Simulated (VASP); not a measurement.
# MnO (P6_3mc) in VASP: notebook

MnO is run at these levels: PBE+U, RPBE+U; tasks: single point.

Program: VASP 6.6.1. These are calculated values, not measurements. Logs are shortened: lines on timing, memory, paths and dates and some standing lists are left out, and cuts for length are marked.

## (1) The cell of the first run

The structure is hexagonal, space group P6_3mc (No. 186). The conventional cell has a = 3.372 Å, b = 3.372 Å, c = 5.386 Å, α = 90.00°, β = 90.00°, γ = 120.00°. Mn (site symmetry 3m) has 4 O at 1.96 to 2.08 Å within 2.6 Å. O (site symmetry 3m) has 4 Mn at 1.96 to 2.08 Å within 2.6 Å.

## (2) Single point, PBE+U, collinear spin, antiferromagnetic start

File INCAR:

```
PREC = Accurate
ENCUT = 520
EDIFF = 1E-6
ISMEAR = -1
SIGMA = 0.05
LREAL = False
LASPH = True
NELM = 150
ALGO = Normal
ISIF = 2
LWAVE = False
LCHARG = True
ISPIN = 2
MAGMOM = 4.3 -4.3 -0.06 0.06
LORBIT = 11
LMAXMIX = 4
LDAU = True
LDAUTYPE = 2
LDAUL = 2 -1
LDAUU = 4 0
LDAUJ = 0 0
LDAUPRINT = 1
GGA = PE
LELF = True
LVHAR = True
NBANDS = 31
```

File KPOINTS:

```
regular mesh
0
Gamma
  9 9 5
```

File POSCAR:

```
MnO
1.0
    3.3717000000      0.0000000000      0.0000000000
   -1.6858500000      2.9199778540      0.0000000000
    0.0000000000      0.0000000000      5.3855000000
Mn O
2 2
Direct
    0.3333333330      0.6666666670      0.0109600000
    0.6666666670      0.3333333330      0.5109600000
    0.3333333330      0.6666666670      0.3754700000
    0.6666666670      0.3333333330      0.8754700000
```

Potentials or basis: VASP PAW PBE potentials, release 64 (Mn_pv, O).

The run is started by

```sh
cat potpaw_PBE.64/Mn_pv/POTCAR potpaw_PBE.64/O/POTCAR > POTCAR
mpirun -np 1 vasp_std > vasp.out
```

OUTCAR:

```text
PREC = Accurate
   ENCUT = 520
   EDIFF = 1E-6
   ISMEAR = -1
   LREAL = False
   LASPH = True
   NELM = 150
   ISIF = 2
   ISPIN = 2
   LORBIT = 11
   GGA = PE

 ion  position               nearest neighbor table
   1  0.333  0.667  0.011-   3 1.96   4 2.08   4 2.08   4 2.08
   2  0.667  0.333  0.511-   4 1.96   3 2.08   3 2.08   3 2.08
   3  0.333  0.667  0.375-   1 1.96   2 2.08   2 2.08   2 2.08
   4  0.667  0.333  0.875-   2 1.96   1 2.08   1 2.08   1 2.08

  LATTYP: Found a hexagonal cell.
 ALAT       =     3.3717000000
 C/A-ratio  =     1.5972654744

  Lattice vectors:

 A1 = (   3.3717000000,   0.0000000000,   0.0000000000)
 A2 = (  -1.6858500000,   2.9199778540,   0.0000000000)
 A3 = (   0.0000000000,   0.0000000000,   5.3855000000)

Analysis of symmetry for initial positions (statically):
=====================================================================
 Subroutine PRICEL returns:
 Original cell was already a primitive cell.

 Routine SETGRP: Setting up the symmetry group for a
 hexagonal supercell.

 Subroutine GETGRP returns: Found 12 space group operations
 (whereof  6 operations were pure point group operations)
 out of a pool of 24 trial point group operations.

The static configuration has the point symmetry C_3v.
 The point group associated with its full space group is C_6v.

Analysis of symmetry for dynamics (positions and initial velocities):
=====================================================================
 Subroutine PRICEL returns:
 Original cell was already a primitive cell.

 Routine SETGRP: Setting up the symmetry group for a
 hexagonal supercell.

 Subroutine GETGRP returns: Found 12 space group operations
 (whereof  6 operations were pure point group operations)
 out of a pool of 24 trial point group operations.

The dynamic configuration has the point symmetry C_3v.
 The point group associated with its full space group is C_6v.

Analysis of structural, dynamic, and magnetic symmetry:
=====================================================================
 Subroutine PRICEL returns:
 Original cell was already a primitive cell.

 Routine SETGRP: Setting up the symmetry group for a
 hexagonal supercell.

 Subroutine GETGRP returns: Found 12 space group operations
 (whereof  6 operations were pure point group operations)
 out of a pool of 24 trial point group operations.

The overall configuration has the point symmetry C_3v.
 The point group associated with its full space group is C_6v.

 Subroutine INISYM returns: Found 12 space group operations
 (whereof  6 operations are pure point group operations),
 and found     1 'primitive' translations

----------------------------------------------------------------------------------------

                                     Primitive cell

  volume of cell :      53.0218

  direct lattice vectors                    reciprocal lattice vectors
     3.371700000  0.000000000  0.000000000     0.296586292  0.171234175  0.000000000
    -1.685850000  2.919977854  0.000000000     0.000000000  0.342468351  0.000000000
     0.000000000  0.000000000  5.385500000     0.000000000  0.000000000  0.185683781

  length of vectors
     3.371700000  3.371700000  5.385500000     0.342468351  0.342468351  0.185683781

[... 137 lines left out ...]
  0.0031 -0.0000  0.0000  0.9455  0.0000
 -0.0000  0.0031  0.0000  0.0000  0.9462

spin component  2

  0.0475  0.0000 -0.0000  0.0181 -0.0000
  0.0000  0.0441  0.0000  0.0000  0.0181
 -0.0000  0.0000  0.0853  0.0000  0.0000
  0.0181  0.0000  0.0000  0.0441 -0.0000
 -0.0000  0.0181  0.0000 -0.0000  0.0475

 occupancies and eigenvectors

  o =  0.0276  v =  0.0000  0.0000  0.0000  0.0000  0.0000  0.6724 -0.0000 -0.0000 -0.7402  0.0000      0.0000  0.0000  0.0000  0.0000  0.0000  0.0000  0.0000  0.0000  0.0000  0.0000
  o =  0.0276  v =  0.0000  0.0000  0.0000  0.0000  0.0000  0.0000  0.7402  0.0000 -0.0000 -0.6724      0.0000  0.0000  0.0000  0.0000  0.0000  0.0000  0.0000  0.0000  0.0000  0.0000
  o =  0.0640  v =  0.0000  0.0000  0.0000  0.0000  0.0000  0.7402  0.0000 -0.0000  0.6724  0.0000      0.0000  0.0000  0.0000  0.0000  0.0000  0.0000  0.0000  0.0000  0.0000  0.0000
  o =  0.0640  v =  0.0000  0.0000  0.0000  0.0000  0.0000 -0.0000  0.6724 -0.0000 -0.0000  0.7402      0.0000  0.0000  0.0000  0.0000  0.0000  0.0000  0.0000  0.0000  0.0000  0.0000
  o =  0.0853  v =  0.0000  0.0000  0.0000  0.0000  0.0000  0.0000  0.0000  1.0000  0.0000  0.0000      0.0000  0.0000  0.0000  0.0000  0.0000  0.0000  0.0000  0.0000  0.0000  0.0000
  o =  0.9399  v =  0.0000 -0.0000 -1.0000 -0.0000  0.0000  0.0000  0.0000  0.0000  0.0000  0.0000      0.0000  0.0000  0.0000  0.0000  0.0000  0.0000  0.0000  0.0000  0.0000  0.0000
  o =  0.9427  v = -0.6659 -0.0000  0.0000  0.7461  0.0000  0.0000  0.0000  0.0000  0.0000  0.0000      0.0000  0.0000  0.0000  0.0000  0.0000  0.0000  0.0000  0.0000  0.0000  0.0000
  o =  0.9427  v =  0.0000 -0.7461  0.0000 -0.0000  0.6659  0.0000  0.0000  0.0000  0.0000  0.0000      0.0000  0.0000  0.0000  0.0000  0.0000  0.0000  0.0000  0.0000  0.0000  0.0000
  o =  0.9489  v = -0.7461  0.0000  0.0000 -0.6659  0.0000  0.0000  0.0000  0.0000  0.0000  0.0000      0.0000  0.0000  0.0000  0.0000  0.0000  0.0000  0.0000  0.0000  0.0000  0.0000
  o =  0.9489  v =  0.0000  0.6659  0.0000  0.0000  0.7461  0.0000  0.0000  0.0000  0.0000  0.0000      0.0000  0.0000  0.0000  0.0000  0.0000  0.0000  0.0000  0.0000  0.0000  0.0000

atom =   2  type =  1  l = 2

 onsite density matrix

spin component  1

  0.0475 -0.0000 -0.0000 -0.0181 -0.0000
 -0.0000  0.0441 -0.0000  0.0000 -0.0181
 -0.0000 -0.0000  0.0853 -0.0000  0.0000
 -0.0181  0.0000 -0.0000  0.0441  0.0000
 -0.0000 -0.0181  0.0000  0.0000  0.0475

spin component  2

  0.9462 -0.0000  0.0000 -0.0031 -0.0000
 -0.0000  0.9455 -0.0000 -0.0000 -0.0031
  0.0000 -0.0000  0.9399  0.0000  0.0000
 -0.0031 -0.0000  0.0000  0.9455 -0.0000
 -0.0000 -0.0031  0.0000 -0.0000  0.9462

 occupancies and eigenvectors

  o =  0.0276  v = -0.6724 -0.0000  0.0000 -0.7402 -0.0000  0.0000  0.0000  0.0000  0.0000  0.0000      0.0000  0.0000  0.0000  0.0000  0.0000  0.0000  0.0000  0.0000  0.0000  0.0000
  o =  0.0276  v =  0.0000 -0.7402  0.0000  0.0000 -0.6724  0.0000  0.0000  0.0000  0.0000  0.0000      0.0000  0.0000  0.0000  0.0000  0.0000  0.0000  0.0000  0.0000  0.0000  0.0000
  o =  0.0640  v =  0.7402 -0.0000 -0.0000 -0.6724  0.0000  0.0000  0.0000  0.0000  0.0000  0.0000      0.0000  0.0000  0.0000  0.0000  0.0000  0.0000  0.0000  0.0000  0.0000  0.0000
  o =  0.0640  v =  0.0000  0.6724  0.0000 -0.0000 -0.7402  0.0000  0.0000  0.0000  0.0000  0.0000      0.0000  0.0000  0.0000  0.0000  0.0000  0.0000  0.0000  0.0000  0.0000  0.0000
  o =  0.0853  v =  0.0000 -0.0000  1.0000 -0.0000  0.0000  0.0000  0.0000  0.0000  0.0000  0.0000      0.0000  0.0000  0.0000  0.0000  0.0000  0.0000  0.0000  0.0000  0.0000  0.0000
  o =  0.9399  v =  0.0000  0.0000  0.0000  0.0000  0.0000  0.0000 -0.0000  1.0000  0.0000 -0.0000      0.0000  0.0000  0.0000  0.0000  0.0000  0.0000  0.0000  0.0000  0.0000  0.0000
  o =  0.9427  v =  0.0000  0.0000  0.0000  0.0000  0.0000  0.6659  0.0000 -0.0000  0.7461  0.0000      0.0000  0.0000  0.0000  0.0000  0.0000  0.0000  0.0000  0.0000  0.0000  0.0000
  o =  0.9427  v =  0.0000  0.0000  0.0000  0.0000  0.0000  0.0000  0.7461  0.0000 -0.0000  0.6659      0.0000  0.0000  0.0000  0.0000  0.0000  0.0000  0.0000  0.0000  0.0000  0.0000
  o =  0.9489  v =  0.0000  0.0000  0.0000  0.0000  0.0000 -0.7461  0.0000 -0.0000  0.6659  0.0000      0.0000  0.0000  0.0000  0.0000  0.0000  0.0000  0.0000  0.0000  0.0000  0.0000
  o =  0.9489  v =  0.0000  0.0000  0.0000  0.0000  0.0000  0.0000 -0.6659  0.0000 -0.0000  0.7461      0.0000  0.0000  0.0000  0.0000  0.0000  0.0000  0.0000  0.0000  0.0000  0.0000

 number of electron      38.0000000 magnetization      -0.0000000

 Free energy of the ion-electron system (eV)
  ---------------------------------------------------
  ext. energy  EPLUGINS =         0.00000000
  ---------------------------------------------------
  free energy    TOTEN  =       -30.83368209 eV

  energy without entropy =      -30.83366111  energy(sigma->0) =      -30.83367160

 E-fermi :   4.8524     XC(G=0): -10.5391

 val. band max:        4.4655619109   @ k =   0.0000   0.0000   0.4000
 cond. band min:       5.1137765941   @ k =   0.0000   0.0000   0.0000
 fundamental gap:      0.6482146832
 Fermi energy:         4.8524329597

 spin component 1

 k-point     1 :       0.0000    0.0000    0.0000
  band No.  band energies     occupation
      1     -44.5951      1.00000
      2     -44.5951      1.00000
      3     -44.5705      1.00000
      4     -39.7541      1.00000
      5     -39.7468      1.00000
      6     -39.7468      1.00000
[... 1625 lines left out ...]
     30      16.0856      0.00000
     31      17.0182      0.00000

 [... further k-points ...]
[... 5 lines left out ...]
  --------------------------------------------------------------------------------------
  -------------------------------------------------------------------------------------
  Total        1.8894401      1.8894401      3.9489433      0.0000000      0.0000000      0.0000000
  in kB       57.0938332     57.0938332    119.3265165      0.0000000      0.0000000      0.0000000
  external PRESSURE =      77.8380609 kB  Pullay stress =       0.0000000 kB

 VOLUME and BASIS-vectors are now :
 -----------------------------------------------------------------------------
  energy-cutoff  :      520.00
  volume of cell :       53.02
      direct lattice vectors                 reciprocal lattice vectors
     3.371700000  0.000000000  0.000000000     0.296586292  0.171234175  0.000000000
    -1.685850000  2.919977854  0.000000000     0.000000000  0.342468351  0.000000000
     0.000000000  0.000000000  5.385500000     0.000000000  0.000000000  0.185683781

 POSITION                                       TOTAL-FORCE (eV/Angst)
 -----------------------------------------------------------------------------------
     -0.00000      1.94665      0.05903         0.000000      0.000000     -0.653540
      1.68585      0.97333      2.75178         0.000000     -0.000000     -0.653540
     -0.00000      1.94665      2.02209         0.000000      0.000000      0.653540
      1.68585      0.97333      4.71484        -0.000000     -0.000000      0.653540
 -----------------------------------------------------------------------------------
    total drift:                               -0.000003      0.000001      0.001271

  FREE ENERGIE OF THE ION-ELECTRON SYSTEM (eV)
  ---------------------------------------------------
  free  energy   TOTEN  =       -30.8336820881 eV

  energy  without entropy=      -30.8336611103  energy(sigma->0) =      -30.83367160

 total charge

# of ion       s       p       d       tot
------------------------------------------
    1        0.240   6.231   4.970  11.441
    2        0.240   6.231   4.970  11.441
    3        1.550   3.485   0.000   5.035
    4        1.550   3.485   0.000   5.035
--------------------------------------------------
tot          3.581  19.432   9.940  32.953

 magnetization (x)

# of ion       s       p       d       tot
------------------------------------------
    1        0.027   0.049   4.445   4.522
    2       -0.027  -0.049  -4.445  -4.522
    3       -0.007  -0.042   0.000  -0.049
    4        0.007   0.042   0.000   0.049
--------------------------------------------------
tot          0.000   0.000   0.000   0.000
```

It took 52 s on 1 thread of Intel Xeon 6975P-C (Granite Rapids), shared host; peak memory 0.25 GiB.

Results:

```
Free energy                                           : -30.8337 eV
Pressure                                              : 7.8 GPa
Largest force                                         : 0.654 eV/Å
Band gap on the k mesh                                : 0.65 eV (least direct gap 0.68 eV)
Net moment                                            : 0.00 μB per cell
Site moments                                          : Mn +4.52, -4.52; O -0.05, +0.05 μB
Valence electrons inside the program's atomic spheres : Mn 11.44; O 5.04
```

Forces in eV/Å, atoms in the order of the input:
```
Mn   0.000  0.000 -0.654
Mn   0.000  0.000 -0.654
O    0.000  0.000  0.654
O    0.000  0.000  0.654
```

Eigenvalues of the final occupation matrices:
| site | spin | trace | eigenvalues |
| --- | --- | --- | --- |
| site 1 d | 1 | 4.72 | 0.94 0.94 0.94 0.95 0.95 |
| site 1 d | 2 | 0.27 | 0.03 0.03 0.06 0.06 0.09 |
| site 2 d | 1 | 0.27 | 0.03 0.03 0.06 0.06 0.09 |
| site 2 d | 2 | 4.72 | 0.94 0.94 0.94 0.95 0.95 |

## (3) Single point, RPBE+U, collinear spin, antiferromagnetic start

File INCAR:

```
SYSTEM = MnO
  PREC = Accurate
  ENCUT = 520
  EDIFF = 1E-7
  ISMEAR = -1
  SIGMA = 0.05
  LREAL = .FALSE.
  LASPH = .TRUE.
  NELM = 150
  ALGO = Normal
  ISIF = 2
  LWAVE = .FALSE.
  LCHARG = .TRUE.
  ISPIN = 2
  MAGMOM = 4.31 -4.31 -0.05 0.05
  LORBIT = 11
  LMAXMIX = 4
  LDAU = .TRUE.
  LDAUTYPE = 2
  LDAUL = 2 -1
  LDAUU = 4 0
  LDAUJ = 0 0
  LDAUPRINT = 1
  GGA = RP
  LELF = .TRUE.
  LVHAR = .TRUE.
  NBANDS = 31
```

File KPOINTS:

```
regular mesh
0
G
  9 9 5
  0 0 0
```

POSCAR is that of step 2.

Potentials or basis: VASP PAW PBE potentials, release 64 (Mn_pv, O).

The run is started by

```sh
cat potpaw_PBE.64/Mn_pv/POTCAR potpaw_PBE.64/O/POTCAR > POTCAR
mpirun -np 1 vasp_std > vasp.out
```

Wall time 64 s (1 thread of Intel Xeon 6975P-C (Granite Rapids), shared host); peak memory 0.25 GiB.

Results (log left out):

```
Free energy                                           : -29.5630 eV
Pressure                                              : 12.1 GPa
Largest force                                         : 0.696 eV/Å
Band gap on the k mesh                                : 0.77 eV (least direct gap 0.80 eV)
Net moment                                            : 0.00 μB per cell
Site moments                                          : Mn +4.54, -4.54; O -0.04, +0.04 μB
Valence electrons inside the program's atomic spheres : Mn 11.44; O 5.05
```

Forces in eV/Å, atoms in the order of the input:
```
Mn   0.000  0.000 -0.696
Mn   0.000  0.000 -0.696
O    0.000  0.000  0.696
O    0.000  0.000  0.696
```

Stress tensor (GPa, compression positive):
```
 9.80  0.00  0.00
 0.00  9.80  0.00
 0.00  0.00 16.55
```

Levels at points of the mesh, in eV from the valence-band top:
Spin up:
| k point | band 16 | band 17 | band 18 | band 19 | band 20 | band 21 | band 22 | band 23 |
| --- | --- | --- | --- | --- | --- | --- | --- | --- |
| (0.00, 0.00, 0.00) | -2.41 | -0.69 | -0.03 | -0.03 | 0.77 | 4.89 | 4.89 | 5.11 |
Spin down:
```csv
k point,band 15,band 16,band 17,band 18,band 19,band 20,band 21,band 22,band 23,band 24
"(0.00, 0.00, 0.00)",-2.41,-2.41,-0.69,-0.03,-0.03,0.77,4.89,4.89,5.11,6.04
```

Eigenvalues of the final occupation matrices:
```csv
site,spin,trace,eigenvalues
site 1 d,1,4.73,0.94 0.94 0.94 0.95 0.95
site 1 d,2,0.26,0.03 0.03 0.06 0.06 0.08
site 2 d,1,0.26,0.03 0.03 0.06 0.06 0.08
site 2 d,2,4.73,0.94 0.94 0.94 0.95 0.95
```

Caveat: the PAW data sets were made with another functional, which shifts forces and pressure a little. A k mesh can miss the band edges.
